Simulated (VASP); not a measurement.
# YN: molecular dynamics

What do the atoms of YN do when heated? The start is a cell from a database of measured crystal structures.

Program: VASP 6.6.1. Level of theory: PBE; plane waves and PAW (Y_sv, N). Results are calculated unless marked as measured.

## Step 1: The starting structure

Symmetry: Fm-3m, No. 225, cubic system. The conventional cell has a = 4.877 Å, b = 4.877 Å, c = 4.877 Å, α = 90.00°, β = 90.00°, γ = 90.00°. Y has 6 N at 2.44 Å nearest. Nearest to N lie 6 Y at 2.44 Å. Farther neighbours and most contacts between anions are not listed.

As a file:

```cif
data_structure
_symmetry_space_group_name_H-M 'Fm-3m'
_symmetry_Int_Tables_number 225
_cell_length_a 4.8770
_cell_length_b 4.8770
_cell_length_c 4.8770
_cell_angle_alpha 90.000
_cell_angle_beta 90.000
_cell_angle_gamma 90.000
_cell_volume 116.00
loop_
_atom_site_label
_atom_site_type_symbol
_atom_site_symmetry_multiplicity
_atom_site_Wyckoff_symbol
_atom_site_fract_x
_atom_site_fract_y
_atom_site_fract_z
_atom_site_occupancy
Y1 Y 4 a 0.00000 0.00000 0.00000 1
N1 N 4 b 0.50000 0.00000 0.00000 1
```

## Step 2: Relax the host

First cell and atoms are relaxed at a raised cutoff, so that later runs start from this functional's own cell.

File INCAR:

```
SYSTEM = YN
PREC = Accurate
ENCUT = 520
EDIFF = 1E-06
NELM = 120
ISMEAR = 0
SIGMA = 0.1
LREAL = .FALSE.
ALGO = Normal
GGA = PE
NBANDS = 14
LORBIT = 11
LWAVE = .FALSE.
LCHARG = .FALSE.
KPAR = 4
IBRION = 2
NSW = 40
ISIF = 3
EDIFFG = -0.02
POTIM = 0.4
```

File POSCAR:

```
YN
1.0
    0.0000000000      2.4385000000      2.4385000000
    2.4385000000      0.0000000000      2.4385000000
    2.4385000000      2.4385000000      0.0000000000
Y N
1 1
Direct
    0.0000000000      0.0000000000      0.0000000000
    0.5000000000      0.5000000000      0.5000000000
```

File KPOINTS:

```
Automatic mesh
0
Gamma
7 7 7
0 0 0
```

The projector-augmented-wave data sets are Y_sv and N (PBE family, release 64).

On the command line:

```bash
$ mpirun -np 4 vasp_std
```

What it wrote:

```text
[banner, memory and clock lines left out]
running    4 mpi-ranks, on    1 nodes
 distrk:  each k-point on    1 cores,    4 groups
 distr:  one band on    1 cores,    1 groups

 POSCAR found type information on POSCAR Y N
 POSCAR found :  2 types and       2 ions
 LDA part: xc-table for (Slater+PW92), standard interpolation
 POSCAR, INCAR and KPOINTS ok, starting setup
 FFT: planning ... GRIDC
 FFT: planning ... GRID_SOFT
 FFT: planning ... GRID
 WAVECAR not read
 entering main loop
       N       E                     dE             d eps       ncg     rms          rms(c)
DAV:   1     0.538142815820E+02    0.53814E+02   -0.85295E+03   560   0.115E+03
DAV:   2    -0.187634651677E+02   -0.72578E+02   -0.65993E+02   732   0.240E+02
DAV:   3    -0.218456011440E+02   -0.30821E+01   -0.30667E+01   666   0.417E+01
DAV:   4    -0.219158149278E+02   -0.70214E-01   -0.70190E-01   658   0.629E+00
DAV:   5    -0.219188007265E+02   -0.29858E-02   -0.29857E-02   716   0.101E+00    0.314E+01
DAV:   6    -0.184359431345E+02    0.34829E+01   -0.10111E+01   634   0.265E+01    0.335E+01
DAV:   7    -0.182457336595E+02    0.19021E+00   -0.86601E-01   658   0.706E+00    0.242E+01
DAV:   8    -0.182411613119E+02    0.45723E-02   -0.28208E-01   772   0.475E+00    0.974E+00
DAV:   9    -0.182201459961E+02    0.21015E-01   -0.36776E-02   662   0.189E+00    0.132E+00
DAV:  10    -0.182206040219E+02   -0.45803E-03   -0.24558E-03   662   0.428E-01    0.510E-01
DAV:  11    -0.182206613707E+02   -0.57349E-04   -0.18689E-04   632   0.127E-01    0.142E-01
DAV:  12    -0.182206591490E+02    0.22217E-05   -0.37522E-05   642   0.442E-02    0.197E-02
DAV:  13    -0.182206599881E+02   -0.83914E-06   -0.13843E-06   510   0.128E-02
   1 F= -.18220660E+02 E0= -.18220547E+02  d E =-.182207E+02
 curvature:   0.00 expect dE= 0.000E+00 dE for cont linesearch  0.000E+00
 trial: gam= 0.00000 g(F)=  0.300E-62 g(S)=  0.154E-01 ort = 0.000E+00 (trialstep = 0.100E+01)
 search vector abs. value=  0.154E-01
 bond charge predicted
       N       E                     dE             d eps       ncg     rms          rms(c)
DAV:   1    -0.183040949466E+02   -0.83436E-01   -0.16720E+00   874   0.966E+00    0.291E+00
DAV:   2    -0.182319666355E+02    0.72128E-01   -0.12608E-01   738   0.269E+00    0.126E+00
DAV:   3    -0.182192006476E+02    0.12766E-01   -0.69965E-02   914   0.161E+00    0.131E+00
DAV:   4    -0.182200044267E+02   -0.80378E-03   -0.41678E-03   784   0.450E-01    0.887E-01
DAV:   5    -0.182226381237E+02   -0.26337E-02   -0.28709E-03   896   0.301E-01    0.777E-02
DAV:   6    -0.182227000181E+02   -0.61894E-04   -0.28665E-04   856   0.103E-01    0.590E-02
DAV:   7    -0.182227433059E+02   -0.43288E-04   -0.55124E-05   862   0.554E-02    0.273E-03
DAV:   8    -0.182227432907E+02    0.15182E-07   -0.19844E-06   532   0.870E-03
   2 F= -.18222743E+02 E0= -.18222687E+02  d E =-.208330E-02
 trial-energy change:   -0.002083  1 .order   -0.002246   -0.015387    0.010895
 step:   0.5764(harm=  0.5855)  dis= 0.00000  next Energy=   -18.225063 (dE=-0.440E-02)
 bond charge predicted
       N       E                     dE             d eps       ncg     rms          rms(c)
DAV:   1    -0.182394598242E+02   -0.16717E-01   -0.29979E-01   876   0.411E+00    0.123E+00
DAV:   2    -0.182268799582E+02    0.12580E-01   -0.20643E-02   706   0.110E+00    0.502E-01
DAV:   3    -0.182244767531E+02    0.24032E-02   -0.11340E-02   900   0.676E-01    0.552E-01
DAV:   4    -0.182245684995E+02   -0.91746E-04   -0.85145E-04   826   0.202E-01    0.371E-01
DAV:   5    -0.182250227811E+02   -0.45428E-03   -0.52275E-04   918   0.126E-01    0.402E-02
DAV:   6    -0.182250242054E+02   -0.14243E-05   -0.45828E-05   798   0.506E-02    0.432E-02
DAV:   7    -0.182250380637E+02   -0.13858E-04   -0.13305E-05   862   0.294E-02    0.155E-03
DAV:   8    -0.182250379686E+02    0.95086E-07   -0.37001E-07   374   0.501E-03
   3 F= -.18225038E+02 E0= -.18224962E+02  d E =-.437798E-02
 curvature:  -0.29 expect dE=-0.523E-07 dE for cont linesearch -0.523E-07
 trial: gam=-0.00340 g(F)=  0.266E-62 g(S)=  0.179E-06 ort = 0.524E-04 (trialstep = 0.915E+00)
 search vector abs. value=  0.102E-09
 reached required accuracy - stopping structural energy minimisation
```

The job ended after 29 s (4 MPI ranks of AMD EPYC 7R43, shared host; peak memory 0.58 GiB; 1.9 min of CPU time).

Lines that name or quote the potential files are left out of all logs, and their timing lines are given in words.

OUTCAR, selected parts (step 2):

```text
ion  position               nearest neighbor table
   1  0.000  0.000  0.000-   2 2.44   2 2.44   2 2.44   2 2.44   2 2.44   2 2.44
   2  0.500  0.500  0.500-   1 2.44   1 2.44   1 2.44   1 2.44   1 2.44   1 2.44

  LATTYP: Found a face centered cubic cell.
 ALAT       =     4.8770000000

 Subroutine GETGRP returns: Found 48 space group operations
 (whereof 48 operations were pure point group operations)

The static configuration has the point symmetry O_h .

 Found     20 irreducible k-points:

   k-points           NKPTS =     20   k-points in BZ     NKDIM =     20   number of bands    NBANDS=     14

   dimension x,y,z NGX =    28 NGY =   28 NGZ =   28
   dimension x,y,z NGXF=    56 NGYF=   56 NGZF=   56

   ENCUT  =  520.0 eV  38.22 Ry    6.18 a.u.   6.41  6.41  6.41*2*pi/ulx,y,z

   NELECT =      16.0000    total number of electrons

 k-points in reciprocal lattice and weights: Automatic mesh
   0.00000000  0.00000000  0.00000000       0.003
   0.14285714  0.00000000  0.00000000       0.023
   0.28571429  0.00000000  0.00000000       0.023
   0.42857143  0.00000000  0.00000000       0.023
   0.14285714  0.14285714  0.00000000       0.017
   0.28571429  0.14285714  0.00000000       0.070
   0.42857143  0.14285714  0.00000000       0.070
  -0.42857143  0.14285714  0.00000000       0.070
  -0.28571429  0.14285714  0.00000000       0.070
[...]
-0.42857143  0.42857143  0.14285714       0.070
  -0.28571429  0.42857143  0.14285714       0.070

 average (electrostatic) potential at core
       1 -34.7230       2 -62.7097

 E-fermi :   4.2396

 k-point     1 :       0.0000    0.0000    0.0000
  band No.  band energies     occupation
    ...
      4     -16.4325      2.00000
      5      -8.7876      2.00000
      6       4.1011      1.94996
      7       4.1011      1.94996
      8       4.1011      1.94996
      9       7.2194      0.00000
     10       7.2194      0.00000
     11       7.2194      0.00000
     12       8.1609      0.00000
     13       9.1748      0.00000
    ...

 k-point     2 :       0.1429    0.0000    0.0000
  band No.  band energies     occupation
    ...
      4     -16.4481      2.00000
      5      -8.4566      2.00000
      6       2.9829      2.00000
      7       3.4875      2.00000
      8       3.4875      2.00000
      9       7.3584      0.00000
     10       7.6954      0.00000
     11       7.6954      0.00000
     12       9.2353      0.00000
     13      10.1296      0.00000
    ...

 k-point     3 :       0.2857    0.0000    0.0000
  band No.  band energies     occupation
    ...
      4     -16.4827      2.00000
      5      -7.7340      2.00000
      6       1.2876      2.00000
      7       2.5300      2.00000
      8       2.5300      2.00000
      9       7.9573      0.00000
     10       8.8830      0.00000
     11       8.8830      0.00000
     12      10.9120      0.00000
     13      12.0790      0.00000
    ...

  Total        0.0017564      0.0017564      0.0017564      0.0000000      0.0000000     -0.0000000
  in kB        0.0953856      0.0953856      0.0953856      0.0000000      0.0000000     -0.0000000
  external PRESSURE =       0.0953856 kB  Pullay stress =       0.0000000 kB

  energy-cutoff  :      520.00
  volume of cell :       29.50
      direct lattice vectors                 reciprocal lattice vectors
     0.000000000  2.452483041  2.452483041    -0.203875008  0.203875008  0.203875008
     2.452483041  0.000000000  2.452483041     0.203875008 -0.203875008  0.203875008
     2.452483041  2.452483041  0.000000000     0.203875008  0.203875008 -0.203875008

 POSITION                                       TOTAL-FORCE (eV/Angst)
 -----------------------------------------------------------------------------------
      0.00000      0.00000      0.00000        -0.000000     -0.000000      0.000000
      2.45248      2.45248      2.45248         0.000000      0.000000     -0.000000
 -----------------------------------------------------------------------------------
    total drift:                                0.000000      0.000000      0.000000

  FREE ENERGIE OF THE ION-ELECTRON SYSTEM (eV)
  ---------------------------------------------------
  free  energy   TOTEN  =       -18.2250379686 eV

  energy  without entropy=      -18.2248855139  energy(sigma->0) =      -18.22496174

 reached required accuracy - stopping structural energy minimisation

 total charge
# of ion       s       p       d       f       tot
--------------------------------------------------
    1        2.192   6.527   1.047   0.092   9.857
    2        1.244   2.409   0.000   0.000   3.653
--------------------------------------------------
tot          3.436   8.936   1.047   0.092  13.510

[... 3 further parts left out ...]
```

CONTCAR:

```
YN
   1.00000000000000
     0.0000000000000000    2.4524830407365386    2.4524830407365386
     2.4524830407365386    0.0000000000000000    2.4524830407365386
     2.4524830407365386    2.4524830407365386    0.0000000000000000
  Y               N
     1     1
Direct
     0.0000000000000000    0.0000000000000000    0.0000000000000000
     0.5000000000000000    0.5000000000000000    0.5000000000000000
```

The gap is read on the k-mesh alone, so it is an upper bound where the band edges lie off the mesh. The run keeps the 48 symmetry operations of its start, so it cannot find a distortion of lower symmetry.

Relaxation path:

```csv
step,energy less that of the first step (eV),largest force (eV/Å),pressure (GPa),volume (Å³)
1,0.0000,0.0000,2.85,29.00
2,-0.0021,0.0000,-1.96,29.87
3,-0.0044,0.0000,0.01,29.50
```

```csv
"conventional cell, symmetrised",before,after,change
a (Å),4.877,4.905,+0.6 %
b (Å),4.877,4.905,+0.6 %
c (Å),4.877,4.905,+0.6 %
volume (Å³/atom),14.50,14.75,+1.7 %
```

The relaxed structure:

```xyz
2
Lattice="0.0000 2.4525 2.4525 2.4525 0.0000 2.4525 2.4525 2.4525 0.0000" Properties=species:S:1:pos:R:3 pbc="T T T"
Y     0.0000    0.0000    0.0000
N     2.4525    2.4525    2.4525
```

This step gave:

```
electronic cycles              : 29
electrons                      : 16
free energy (TOTEN)            : -18.23 eV
energy at zero smearing        : -18.22 eV
Fermi energy                   : 4.240 eV
metallic                       : no
gap on the k-mesh              : 0.2970 eV
least direct gap on the k-mesh : 0.7209 eV
```

The run ended after 3 ionic steps, 0.004 eV below its first step, once forces and stress met EDIFFG = -0.02.

(Part 1 of 3 ends here.)

[Lines on the potential files, build, host, timing and source positions are cut from VASP's logs without a mark.]

[Logs are printed without paths, hosts, clocks, repeated set-up lines and the standing remarks that a program may print on its own settings, such as how far it seeks lower states.]

[Hosts, paths, dates, database ids (printed as entryN), source tags and the programs' standing remarks are cut or masked in the printed files.]

[Runs that stopped without an error message from VASP are left out.]
